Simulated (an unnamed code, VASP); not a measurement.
# GaSn31O64 in two plane-wave programs, part 2 of 2

Aim: how closely do two programs agree when they are given the same cell, functional and k mesh? Of the first pair: The structure shown is the start of the unnamed-code relaxation below; VASP solves that cell, so the two are compared at the walk's first step.

VASP 6.6.1 and the unnamed code.

So far. Step 3 (VASP: single point, HSE06, start cell, pair 1): The run ends at a pressure of -1.13 GPa, with forces up to 2.8 eV/Å.

## Step 4: Differences

Known differences besides the potentials themselves: exact exchange at q = 0 is treated differently, which shows on coarse meshes; VASP keeps PBE cores, the unnamed code makes them for the functional; fixed occupations in the unnamed code, narrow Gaussian smearing in VASP; the cutoff is 420 eV in the unnamed code and 520 eV in VASP (PREC = Accurate, projectors in real space); VASP takes a coarser grid for exact exchange (PRECFOCK = Fast). Total energies have different zeros and are not compared.

Forces on 10 of the 96 atoms, those with the largest forces and the largest differences (eV/Å; atoms numbered as in POSCAR):

```csv
atom,"unnamed code x, y, z","VASP x, y, z"
Sn17,"-0.419, -0.716, -1.370","-0.424, -0.721, -1.408"
Sn18,"0.901, -1.139, -2.236","0.915, -1.151, -2.281"
Sn19,"0.902, 1.197, 0.868","0.925, 1.220, 0.900"
Sn21,"0.972, -1.727, 0.260","0.983, -1.749, 0.250"
Sn28,"0.411, -1.294, -2.085","0.424, -1.308, -2.098"
Sn29,"-0.225, -0.525, -2.754","-0.233, -0.528, -2.791"
O34,"-0.480, 0.423, 0.007","-0.516, 0.463, 0.023"
O47,"-1.122, -1.218, -0.222","-1.123, -1.219, -0.230"
O66,"-0.724, 0.673, 0.508","-0.762, 0.709, 0.518"
O84,"-0.306, -0.543, 0.246","-0.346, -0.582, 0.261"
```

The forces differ by 16 meV/Å r.m.s., which is 2.7 % of the r.m.s. force of 0.601 eV/Å (both taken over all components). The cell carries a charge of -1 e against a uniform background, so its pressure also hangs on how the neutralising background is counted, and in a defect's cell a gap may be the spacing between its levels.

## Step 5: unnamed code: relaxation, HSE06

This run makes the geometry at which the two programs are then compared.

The structure compared here is the end of the unnamed-code relaxation.

This is the run of step 2 again, met here at its other cell.

## Step 6: VASP: single point, HSE06, relaxed atoms in a fixed cell, pair 2

The same cell, functional and mesh now go to VASP, with its own data sets.

The run reads the wave functions of an earlier VASP run, which isn't shown here.

Input file INCAR:

```
SYSTEM = GaSn31O64
PREC = Accurate
ENCUT = 520
EDIFF = 1E-06
NELM = 100
ISMEAR = 0
SIGMA = 0.01
LREAL = Auto
ALGO = Normal
LHFCALC = .TRUE.
AEXX = 0.25
GGA = PE
HFSCREEN = 0.208
LASPH = .TRUE.
NELECT = 832
NBANDS = 483
PRECFOCK = Fast
LORBIT = 11
LWAVE = .FALSE.
LCHARG = .FALSE.
ISIF = 2
```

Input file POSCAR:

```
GaSn31O64
1.0
    0.0000000000      9.5356236400      6.4238053200
    9.5356236400      0.0000000000      6.4238053200
    9.5356236400      9.5356236400      0.0000000000
Sn O Ga
31 64 1
Direct
    0.1251400000      0.1255000000      0.1250200000
    0.3762100000      0.3765700000      0.3765700000
[... 2 atom lines left out ...]
    0.1251400000      0.1254800000      0.6247000000
[... 2 atom lines left out ...]
    0.2540700000      0.2544600000      0.7458900000
[... 1 atom line left out ...]
    0.3768800000      0.8714000000      0.3760200000
    0.9995900000      0.4999500000      0.0004000000
    0.2494100000      0.7501300000      0.2505800000
    0.1280900000      0.6226900000      0.6247800000
[... 1 atom line left out ...]
    0.9996100000      0.4999100000      0.5004100000
[... 2 atom lines left out ...]
    0.8711000000      0.3772300000      0.3759700000
    0.4995900000      0.9999300000      0.0003900000
    0.7497600000      0.2497500000      0.2506100000
    0.6223200000      0.1285300000      0.6247600000
[... 1 atom line left out ...]
    0.4996100000      0.9999300000      0.5003800000
[... 1 atom line left out ...]
    0.6230100000      0.6233600000      0.1297900000
[... 1 atom line left out ...]
    0.4996000000      0.4999200000      0.0004000000
    0.7451400000      0.7454600000      0.2548700000
[... 1 atom line left out ...]
    0.8740400000      0.8744300000      0.8757500000
[... 6 atom lines left out ...]
    0.2507600000      0.2510300000      0.4032100000
[... 3 atom lines left out ...]
    0.2826200000      0.4739400000      0.6218800000
[... 1 atom line left out ...]
    0.4735100000      0.2830300000      0.6218800000
[... 3 atom lines left out ...]
    0.2495300000      0.2499000000      0.5970000000
[... 2 atom lines left out ...]
    0.2207100000      0.5288900000      0.3751700000
    0.4706500000      0.7788000000      0.1252600000
    0.9993300000      0.5001500000      0.1537300000
    0.2474900000      0.7520500000      0.4033300000
[... 1 atom line left out ...]
    0.2491100000      0.7505200000      0.0969500000
[... 4 atom lines left out ...]
    0.9999100000      0.4997700000      0.6536300000
[... 2 atom lines left out ...]
    0.2474700000      0.7520700000      0.5974600000
    0.5285300000      0.2210500000      0.3752000000
    0.7784700000      0.4709900000      0.1252700000
[... 1 atom line left out ...]
    0.9715000000      0.2782600000      0.1249600000
    0.4997700000      0.9996000000      0.1537700000
    0.7516500000      0.2479000000      0.4033200000
[... 1 atom line left out ...]
    0.7501000000      0.2494000000      0.0970100000
[... 4 atom lines left out ...]
    0.4994800000      0.0002800000      0.6535900000
[... 2 atom lines left out ...]
    0.7516800000      0.2479300000      0.5974100000
    0.5256200000      0.7168600000      0.3789400000
[... 1 atom line left out ...]
    0.7165600000      0.5260000000      0.3788600000
[... 1 atom line left out ...]
    0.4996200000      0.4999400000      0.1538500000
[... 1 atom line left out ...]
    0.4995600000      0.4999800000      0.3490800000
    0.7497300000      0.7499900000      0.0968600000
[... 2 atom lines left out ...]
    0.7215000000      0.5279600000      0.8754700000
[... 1 atom line left out ...]
    0.4996100000      0.4999400000      0.6517000000
    0.7484400000      0.7488300000      0.9054800000
[... 2 atom lines left out ...]
    0.4995900000      0.4999600000      0.5003800000
```

Input file KPOINTS:

```
Automatic mesh
0
Gamma
1 1 1
0 0 0
```

The projector-augmented-wave data sets are Sn_d, O and Ga_d (PBE family, release 64).

Started as:

```sh
export OMP_NUM_THREADS=4
mpirun -np 1 vasp_gam
```

Numbers of over 12 decimals in the logs are rounded to 6 here.

What it wrote:

```text
[... set-up lines as in an earlier step ...]
 entering main loop
       N       E                     dE             d eps       ncg     rms          rms(c)
DAV:   1    -0.748655529394E+03   -0.74866E+03   -0.18944E+01  1252   0.108E+01    0.570E+00
DAV:   2    -0.749062087071E+03   -0.40656E+00   -0.21016E+00  1204   0.304E+00    0.456E+00
DAV:   3    -0.749004049238E+03    0.58038E-01   -0.16801E-01  1620   0.107E+00    0.301E+00
DAV:   4    -0.748991509787E+03    0.12539E-01   -0.40857E-02  1340   0.425E-01    0.184E+00
[...]
DAV:  13    -0.748984894059E+03   -0.16899E-05   -0.10077E-06   596   0.338E-03    0.179E-02
DAV:  14    -0.748984895198E+03   -0.11384E-05   -0.52920E-07   564   0.268E-03    0.108E-02
DAV:  15    -0.748984895943E+03   -0.74532E-06   -0.34173E-07   564   0.220E-03
   1 F= -.74898490E+03 E0= -.74898490E+03  d E =-.211952E-14
```

OUTCAR, selected parts (step 6):

```text
  FREE ENERGIE OF THE ION-ELECTRON SYSTEM (eV)
  ---------------------------------------------------
  free  energy   TOTEN  =      -748.9848959429 eV

  energy  without entropy=     -748.9848959429  energy(sigma->0) =     -748.98489594
```

The run ends at a pressure of -1.52 GPa, with forces up to 0.041 eV/Å.

## Step 7: Differences

Both answers:

```csv
quantity,unnamed code,VASP,difference
gap on the k mesh (eV),2.720,2.713,+0.007
```

A gap on the mesh is an upper bound, since the band edges may lie between its points. The cell carries a charge of -1 e against a uniform background, so its pressure also hangs on how the neutralising background is counted, and in a defect's cell a gap may be the spacing between its levels.

## Step 8: Summary of results

| Item | Value |
| --- | --- |
| r.m.s. force difference (single point, HSE06, start cell, pair 1) | 2.7 % of the r.m.s. force |
| difference in gap on the k mesh (single point, HSE06, relaxed atoms in a fixed cell, pair 2) | 0.0068 eV |

**Reading.** The r.m.s. force difference is 2.7 % of the r.m.s. force (single point, HSE06, start cell, pair 1), within the 3 % picked in this series as the mark of a large difference. How closely two codes agree says nothing of how well the functional describes the real material.

[Lines on the potential files, build, host, timing and source positions are cut from VASP's logs without a mark.]

[Logs are printed without paths, hosts, clocks, repeated set-up lines and the standing remarks that a program may print on its own settings, such as how far it seeks lower states.]

[Hosts, paths, dates, database ids (printed as entryN), source tags and the programs' standing remarks are cut or masked in the printed files.]

[VASP runs that did not converge can be left out without a line of their own.]
